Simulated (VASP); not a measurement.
# LiInIr (P-6m2) in VASP: notebook

The runs below take LiInIr through single point, with PBEsol.

Everything below comes from runs of VASP 6.6.1. Logs are shortened: lines on timing, memory, paths and dates and some standing lists are left out, and cuts for length are marked.

**1. The cell of the first run**

It takes space group P-6m2 (No. 187, hexagonal). The conventional cell has a = 3.958 Å, b = 3.958 Å, c = 2.877 Å, α = 90.00°, β = 90.00°, γ = 120.00°. Li (site symmetry -6m2) has 3 Ir at 2.28 Å and 6 In at 2.70 Å and 2 Li at 2.88 Å within 3.0 Å. In (site symmetry -6m2) has 6 Ir at 2.70 Å and 6 Li at 2.70 Å and 2 In at 2.88 Å within 3.6 Å. Ir (site symmetry -6m2) has 3 Li at 2.28 Å and 6 In at 2.70 Å and 2 Ir at 2.88 Å within 3.0 Å.

**2. Single point, PBEsol (strain -0.0750 x Voigt [1, 1, 0, 0, 0, 0])**

INCAR reads:

```
  PREC = Accurate
  ENCUT = 520
  EDIFF = 1E-7
  ISMEAR = 0
  SIGMA = 0.15
  LREAL = F
  LASPH = T
  NELM = 100
  ALGO = Fast
  ISIF = 2
  LWAVE = F
  LCHARG = F
  GGA = PS
  NBANDS = 20
```

KPOINTS reads:

```
Automatic mesh
0
Gamma
  12 12 16
```

POSCAR reads:

```
LiInIr
1.0
    3.9575850351      0.0000000000      0.0000000000
   -1.9787925176      3.4273691780      0.0000000000
    0.0000000000      0.0000000000      2.8774771593
Li In Ir
1 1 1
Direct
    0.0000000000      0.0000000000      0.0000000000
    0.3333333333      0.6666666667      0.5000000000
    0.6666666667      0.3333333333      0.0000000000
```

Potentials or basis: VASP PAW PBE potentials, release 64 (Li_sv, In_d, Ir).

Run with:

```console
$ cat potpaw_PBE.64/Li_sv/POTCAR potpaw_PBE.64/In_d/POTCAR potpaw_PBE.64/Ir/POTCAR > POTCAR
$ mpirun -np 1 vasp_std > vasp.out
```

OUTCAR:

```text
PREC = Accurate
   ENCUT = 520
   EDIFF = 1E-7
   ISMEAR = 0
   LREAL = F
   LASPH = T
   NELM = 100
   ISIF = 2
   GGA = PS

 ion  position               nearest neighbor table
   1  0.000  0.000  0.000-   3 2.28   3 2.28   3 2.28   2 2.70   2 2.70   2 2.70   2 2.70   2 2.70
                             2 2.70
   2  0.333  0.667  0.500-   3 2.70   3 2.70   3 2.70   3 2.70   1 2.70   1 2.70   1 2.70   1 2.70
                             1 2.70   1 2.70   3 2.70   3 2.70
   3  0.667  0.333  0.000-   1 2.28   1 2.28   1 2.28   2 2.70   2 2.70   2 2.70   2 2.70   2 2.70
                             2 2.70

  LATTYP: Found a hexagonal cell.
 ALAT       =     3.9575850351
 C/A-ratio  =     0.7270790479

  Lattice vectors:

 A1 = (   3.9575850351,   0.0000000000,   0.0000000000)
 A2 = (  -1.9787925176,   3.4273691780,   0.0000000000)
 A3 = (   0.0000000000,   0.0000000000,   2.8774771593)

Analysis of symmetry for initial positions (statically):
=====================================================================
 Subroutine PRICEL returns:
 Original cell was already a primitive cell.

 Routine SETGRP: Setting up the symmetry group for a
 hexagonal supercell.

 Subroutine GETGRP returns: Found 12 space group operations
 (whereof 12 operations were pure point group operations)
 out of a pool of 24 trial point group operations.

The static configuration has the point symmetry D_3h.

Analysis of symmetry for dynamics (positions and initial velocities):
=====================================================================
 Subroutine PRICEL returns:
 Original cell was already a primitive cell.

 Routine SETGRP: Setting up the symmetry group for a
 hexagonal supercell.

 Subroutine GETGRP returns: Found 12 space group operations
 (whereof 12 operations were pure point group operations)
 out of a pool of 24 trial point group operations.

The dynamic configuration has the point symmetry D_3h.

 Subroutine INISYM returns: Found 12 space group operations
 (whereof 12 operations are pure point group operations),
 and found     1 'primitive' translations

----------------------------------------------------------------------------------------

                                     Primitive cell

  volume of cell :      39.0304

  direct lattice vectors                    reciprocal lattice vectors
     3.957585035  0.000000000  0.000000000     0.252679346  0.145884489  0.000000000
    -1.978792518  3.427369178  0.000000000     0.000000000  0.291768977  0.000000000
     0.000000000  0.000000000  2.877477159     0.000000000  0.000000000  0.347526651

  length of vectors
     3.957585035  3.957585035  2.877477159     0.291768977  0.291768977  0.347526651

  position of ions in fractional coordinates (direct lattice)
     0.000000000  0.000000000  0.000000000
     0.333333333  0.666666667  0.500000000
     0.666666667  0.333333333  0.000000000

  ion indices of the primitive-cell ions
   primitive index   ion index
                 1           1
                 2           2
                 3           3

----------------------------------------------------------------------------------------

 KPOINTS: Automatic mesh

Automatic generation of k-mesh.
 Grid dimensions read from file:
 generate k-points for:   12   12   16

 Generating k-lattice:

  Cartesian coordinates                     Fractional coordinates (reciprocal lattice)
     0.021056612  0.012157041  0.000000000     0.083333333  0.000000000  0.000000000
     0.000000000  0.024314081  0.000000000     0.000000000  0.083333333  0.000000000
     0.000000000  0.000000000  0.021720416     0.000000000  0.000000000  0.062500000

  Length of vectors
     0.024314081  0.024314081  0.021720416

  Shift w.r.t. Gamma in fractional coordinates (k-lattice)
     0.000000000  0.000000000  0.000000000

 Subroutine IBZKPT returns following result:
 ===========================================

 Found    171 irreducible k-points:

 Following reciprocal coordinates:
            Coordinates               Weight
  0.000000  0.000000  0.000000      1.000000
  0.083333  0.000000  0.000000      6.000000
  0.166667  0.000000  0.000000      6.000000
  0.250000  0.000000  0.000000      6.000000
  0.333333  0.000000  0.000000      6.000000
  0.416667  0.000000  0.000000      6.000000
[... 16 lines left out ...]
  0.250000  0.000000  0.062500     12.000000
  0.333333  0.000000  0.062500     12.000000
 [... further k-points ...]
   k-points           NKPTS =    171   k-points in BZ     NKDIM =    171   number of bands    NBANDS=     20
   number of dos      NEDOS =    301   number of ions     NIONS =      3
   total plane-waves  NPLWV =  21600
   dimension x,y,z NGX =    30 NGY =   30 NGZ =   24
   dimension x,y,z NGXF=    60 NGYF=   60 NGZF=   48
   ions per type =               1   1   1
   NGX,Y,Z   is equivalent  to a cutoff of  12.60, 12.60, 13.87 a.u.
   NGXF,Y,Z  is equivalent  to a cutoff of  25.20, 25.20, 27.73 a.u.
 SYSTEM =  unknown system
   PREC   = accura    normal or accurate (medium, high low for compatibility)
   ISTART =      0    job   : 0-new  1-cont  2-samecut
   ICHARG =      2    charge: 1-file 2-atom 10-const
   ISPIN  =      1    spin polarized calculation?
   LNONCOLLINEAR =      F non collinear calculations
   LSORBIT =      F    spin-orbit coupling
   LASPH  =      T    aspherical Exc in radial PAW
   ENCUT  =  520.0 eV  38.22 Ry    6.18 a.u.   7.36  7.36  5.35*2*pi/ulx,y,z
   NELM   =    100;   NELMIN=  2; NELMDL= -5     # of ELM steps
   EDIFF  = 0.1E-06   stopping-criterion for ELM
   LREAL  =      F    real-space projection
   EDIFFG = 0.1E-05   stopping-criterion for IOM
   NSW    =      0    number of steps for IOM
   IBRION =     -1    ionic relax: 0-MD 1-quasi-New 2-CG
   NFREE  =      0    steps in history (QN), initial steepest desc. (CG)
   ISIF   =      2    stress and relaxation
   ISYM   =      2    0-nonsym 1-usesym 2-fastsym
   POTIM  = 0.5000    time-step for ionic-motion
   TEBEG  =    0.0;   TEEND  =   0.0 temperature during run
   PSTRESS=    0.0 pullay stress
   NELECT =      25.0000    total number of electrons
   NUPDOWN=      -1.0000    fix difference up-down
   EMIN   =  10.00;   EMAX   =-10.00  energy-range for DOS
   EFERMI =   0.00;   METHOD = LEGACY
   ISMEAR =     0;   SIGMA  =   0.15  broadening in eV -4-tet -1-fermi 0-gaus
   EFERMI_NEDOS =   21; number of points for ismear=-14 and -15
   IALGO  =     68    algorithm
   IMIX   =      4    mixing-type and parameters
     AMIX     =   0.40;   BMIX     =  1.00
     AMIX_MAG =   1.60;   BMIX_MAG =  1.00
  volume/ion in A,a.u.               =      13.01        87.80
  Fermi-wavevector in a.u.,A,eV,Ry     =   1.411195  2.666773 27.095628  1.991473
  Thomas-Fermi vector in A             =   2.533072
   LORBIT       =      0    0 simple, 1 ext, 2 COOP (PROOUT), +10 PAW based schemes
   GGA     = PS    functional components
   LHFCALC =     F    Hartree Fock is set to
   AEXX    =    0.0000 exact exchange contribution
   IVDW    =     0    specifies the selected vdW correction
   LEPSILON=     F    determine dielectric tensor
   LRPA    =     F    only Hartree local field effects (RPA)
 non-spin polarized calculation
 RMM-DIIS sequential band-by-band and
 Gauss-broadening in eV      SIGMA  =   0.15
  energy-cutoff  :      520.00
  volume of cell :       39.03
 maximum number of plane-waves:      1072
 NGX is ok and might be reduce to    30
   NGX = 15   NGY = 15   NGZ = 11

 number of electron      24.9999999 magnetization

 Free energy of the ion-electron system (eV)
  ---------------------------------------------------
  ext. energy  EPLUGINS =         0.00000000
  ---------------------------------------------------
  free energy    TOTEN  =       -14.63648589 eV

  energy without entropy =      -14.62491242  energy(sigma->0) =      -14.63069915

 E-fermi :   9.7421     XC(G=0): -12.5287

 val. band max:        9.7383669167   @ k =   0.3333   0.0833   0.0000
 cond. band min:       9.7650022109   @ k =   0.4167   0.1667   0.4375
 fundamental gap:      0.0266352942
 Fermi energy:         9.7420515528

 k-point     1 :       0.0000    0.0000    0.0000
  band No.  band energies     occupation
      1     -34.9593      2.00000
      2      -5.2391      2.00000
      3      -4.6083      2.00000
      4      -4.6083      2.00000
      5      -4.4393      2.00000
      6      -4.4393      2.00000
[... 12 lines left out ...]
     19      18.4432      0.00000
     20      26.8151      0.00000

 k-point     2 :       0.0833    0.0000    0.0000
  band No.  band energies     occupation
      1     -34.9590      2.00000
      2      -5.2359      2.00000
      3      -4.6147      2.00000
      4      -4.6029      2.00000
      5      -4.4406      2.00000
      6      -4.4394      2.00000
[... 12 lines left out ...]
     19      19.1109      0.00000
     20      26.2677      0.00000

 k-point     3 :       0.1667    0.0000    0.0000
  band No.  band energies     occupation
      1     -34.9580      2.00000
      2      -5.2274      2.00000
      3      -4.6316      2.00000
      4      -4.5882      2.00000
      5      -4.4444      2.00000
      6      -4.4397      2.00000
[... 12 lines left out ...]
     19      20.8754      0.00000
     20      25.4868      0.00000

 k-point     4 :       0.2500    0.0000    0.0000
  band No.  band energies     occupation
      1     -34.9568      2.00000
      2      -5.2161      2.00000
      3      -4.6534      2.00000
      4      -4.5681      2.00000
      5      -4.4495      2.00000
      6      -4.4401      2.00000
[... 429 lines left out ...]
 k-point    23 :       0.2500    0.0000    0.0625
  band No.  band energies     occupation
      1     -34.9561      2.00000
      2      -5.1780      2.00000
      3      -4.6507      2.00000
      4      -4.5689      2.00000
      5      -4.4677      2.00000
      6      -4.4622      2.00000
[... 12 lines left out ...]
     19      22.7646      0.00000
     20      24.2189      0.00000

 k-point    24 :       0.3333    0.0000    0.0625
  band No.  band energies     occupation
      1     -34.9549      2.00000
      2      -5.1669      2.00000
      3      -4.6696      2.00000
      4      -4.5479      2.00000
      5      -4.4722      2.00000
      6      -4.4632      2.00000
[... 12 lines left out ...]
     19      22.7825      0.00000
     20      24.5717      0.00000

 [... further k-points ...]

------------------------ aborting loop because EDIFF is reached ----------------------------------------

  FORCE on cell =-STRESS in cart. coord.  units (eV):
  Direction    XX          YY          ZZ          XY          YZ          ZX
  --------------------------------------------------------------------------------------
  -------------------------------------------------------------------------------------
  Total        8.2123920      8.2123920      4.7169763     -0.0000000      0.0000000     -0.0000000
  in kB      337.1143394    337.1143394    193.6293777     -0.0000000      0.0000000     -0.0000000
  external PRESSURE =     289.2860188 kB  Pullay stress =       0.0000000 kB

 VOLUME and BASIS-vectors are now :
 -----------------------------------------------------------------------------
  energy-cutoff  :      520.00
  volume of cell :       39.03
      direct lattice vectors                 reciprocal lattice vectors
     3.957585035  0.000000000  0.000000000     0.252679346  0.145884489  0.000000000
    -1.978792518  3.427369178  0.000000000     0.000000000  0.291768977  0.000000000
     0.000000000  0.000000000  2.877477159     0.000000000  0.000000000  0.347526651

 POSITION                                       TOTAL-FORCE (eV/Angst)
 -----------------------------------------------------------------------------------
      0.00000      0.00000      0.00000         0.000000      0.000000      0.000000
     -0.00000      2.28491      1.43874        -0.000000      0.000000      0.000000
      1.97879      1.14246      0.00000         0.000000      0.000000      0.000000
 -----------------------------------------------------------------------------------
    total drift:                               -0.000001      0.000000     -0.000000

  FREE ENERGIE OF THE ION-ELECTRON SYSTEM (eV)
  ---------------------------------------------------
  free  energy   TOTEN  =       -14.6364858906 eV

  energy  without entropy=      -14.6249124178  energy(sigma->0) =      -14.63069915
```

Run time: 5.1 min. Hardware: 1 thread of Intel Xeon Platinum 8259CL at 2.50GHz (Skylake/Cascade Lake), shared host; peak memory 0.27 GiB.

Results:

```yaml
Free_energy: -14.6365 eV
Band_gap_on_the_k_mesh: zero (an odd number of electrons rules out a gap without spin polarisation)
```

Caveat: the cell differs from its parent crystal (strain -0.0750 x Voigt [1, 1, 0, 0, 0, 0]); the cutoff is under 1.25 times the usual one of these potentials, so pressure, stress and relaxed cells hold a basis-set (Pulay) error; the PAW data sets were made with another functional, which shifts forces and pressure a little; spin-orbit coupling is left out, which moves the levels of the heavy elements.

**3. Single point, PBEsol (strain -0.0375 x Voigt [1, 1, 0, 0, 0, 0])**

INCAR reads:

```
PREC = Accurate
ENCUT = 520
EDIFF = 1E-7
ISMEAR = 0
SIGMA = 0.15
LREAL = False
LASPH = True
NELM = 60
ALGO = Fast
ISIF = 2
LWAVE = False
LCHARG = False
GGA = PS
NBANDS = 20
```

KPOINTS is that of step 2.

POSCAR reads:

```
LiInIr
1.0
    4.1180276717      0.0000000000      0.0000000000
   -2.0590138358      3.5663165772      0.0000000000
    0.0000000000      0.0000000000      2.8774771593
Li In Ir
1 1 1
Direct
    0.0000000000      0.0000000000      0.0000000000
    0.3333333333      0.6666666667      0.5000000000
    0.6666666667      0.3333333333      0.0000000000
```

Potentials or basis: VASP PAW PBE potentials, release 64 (Li_sv, In_d, Ir).

Run with:

```console
$ cat potpaw_PBE.64/Li_sv/POTCAR potpaw_PBE.64/In_d/POTCAR potpaw_PBE.64/Ir/POTCAR > POTCAR
$ mpirun -np 1 vasp_std > vasp.out
```

It took 3.8 min on 1 thread of Intel Xeon Platinum 8259CL at 2.50GHz (Skylake/Cascade Lake), shared host; peak memory 0.29 GiB.

It converged, with:

```
Free energy            : -15.1039 eV
Band gap on the k mesh : zero (an odd number of electrons rules out a gap without spin polarisation)
```

Levels at points of the mesh, in eV from the Fermi level:
| k point | band 10 | band 11 | band 12 | band 13 | band 14 | band 15 |
| --- | --- | --- | --- | --- | --- | --- |
| (0.00, 0.00, 0.00) | -3.63 | -0.40 | -0.40 | 3.58 | 3.58 | 5.50 |
| (0.50, 0.00, 0.00) | -1.94 | -1.80 | -0.91 | -0.80 | -0.37 | 5.79 |
| (0.00, 0.00, 0.50) | -2.83 | -2.08 | -2.08 | 2.41 | 6.08 | 6.08 |
| (0.50, 0.00, 0.50) | -1.54 | -1.39 | -1.25 | 0.05 | 3.12 | 3.85 |

Caveat: the cell differs from its parent crystal (strain -0.0375 x Voigt [1, 1, 0, 0, 0, 0]); the cutoff is under 1.25 times the usual one of these potentials, so pressure, stress and relaxed cells hold a basis-set (Pulay) error; the PAW data sets were made with another functional, which shifts forces and pressure a little; spin-orbit coupling is left out, which moves the levels of the heavy elements.

**4. Single point, PBEsol (strain +0.0375 x Voigt [1, 1, 0, 0, 0, 0])**

INCAR reads:

```
PREC     = Accurate       # precision mode
ENCUT    = 520            # plane-wave cutoff, eV
EDIFF    = 1E-7           # SCF threshold, eV
ISMEAR   = 0              # smearing method
SIGMA    = 0.15           # smearing width, eV
LREAL    = False          # projectors in reciprocal space
LASPH    = True           # aspherical terms in the spheres
NELM     = 60             # most SCF steps
ALGO     = Fast           # electronic algorithm
ISIF     = 2              # what is computed and relaxed
LWAVE    = False          # write WAVECAR
LCHARG   = False          # write CHGCAR
GGA      = PS             # functional
NBANDS   = 20             # bands
```

KPOINTS reads:

```
regular mesh
0
Gamma
  12 12 16
```

POSCAR reads:

```
LiInIr
1.0
    4.4389129448      0.0000000000      0.0000000000
   -2.2194564724      3.8442113754      0.0000000000
    0.0000000000      0.0000000000      2.8774771593
Li In Ir
1 1 1
Direct
    0.0000000000      0.0000000000      0.0000000000
    0.3333333333      0.6666666667      0.5000000000
    0.6666666667      0.3333333333      0.0000000000
```

Run with:

```console
$ cat potpaw_PBE.64/Li_sv/POTCAR potpaw_PBE.64/In_d/POTCAR potpaw_PBE.64/Ir/POTCAR > POTCAR
$ mpirun -np 1 vasp_std > vasp.out
```

Run time: 6.4 min. Hardware: 1 thread of Intel Xeon Platinum 8259CL at 2.50GHz (Skylake/Cascade Lake), shared host; peak memory 0.32 GiB.

The run converged. Its results:

| Item | Value |
| --- | --- |
| Free energy | -15.1489 eV |
| Band gap on the k mesh | zero (an odd number of electrons rules out a gap without spin polarisation) |

Levels at points of the mesh, in eV from the Fermi level:
```
           k point  band 8  band 9  band 10  band 11  band 12  band 13  band 14  band 15  band 16  band 17
(0.00, 0.00, 0.00)   -3.37   -3.21    -3.21    -0.08    -0.08     2.70     2.70     3.57     5.43     5.43
(0.50, 0.00, 0.00)   -5.14   -3.00    -1.77    -1.69    -0.92    -0.28    -0.08     4.39    10.45    10.82
(0.00, 0.00, 0.50)   -3.96   -2.59    -2.59    -1.61    -1.61     2.37     5.54     5.54     6.80     6.97
(0.50, 0.00, 0.50)   -3.48   -3.05    -1.12    -1.09    -1.01     0.01     2.32     3.92     4.67     5.01
```

Caveat: the cell differs from its parent crystal (strain +0.0375 x Voigt [1, 1, 0, 0, 0, 0]); the cutoff is under 1.25 times the usual one of these potentials, so pressure, stress and relaxed cells hold a basis-set (Pulay) error; the PAW data sets were made with another functional, which shifts forces and pressure a little; spin-orbit coupling is left out, which moves the levels of the heavy elements.

**5. The runs side by side**

| cell | gap on the mesh (eV) |
| --- | --- |
| a = 3.958, b = 3.958, c = 2.877 Å, angles 90.0, 90.0, 120.0°, 3 atoms | none |
| a = 4.118, b = 4.118, c = 2.877 Å, angles 90.0, 90.0, 120.0°, 3 atoms | none |
| a = 4.439, b = 4.439, c = 2.877 Å, angles 90.0, 90.0, 120.0°, 3 atoms | none |

Alike in all rows: task single point; level PBEsol; potentials or basis VASP PAW PBE potentials, release 64 (Li_sv, In_d, Ir); no spin polarisation; k mesh 12 × 12 × 16; cutoff (eV) 520; smearing gaussian 0.15 eV.

Caveats: the cutoff is under 1.25 times the usual one of these potentials, so pressure, stress and relaxed cells hold a basis-set (Pulay) error; the PAW data sets were made with another functional, which shifts forces and pressure a little; spin-orbit coupling is left out, which moves the levels of the heavy elements.

Total energies depend on the potentials used, so only differences within one code and one set of settings carry meaning.
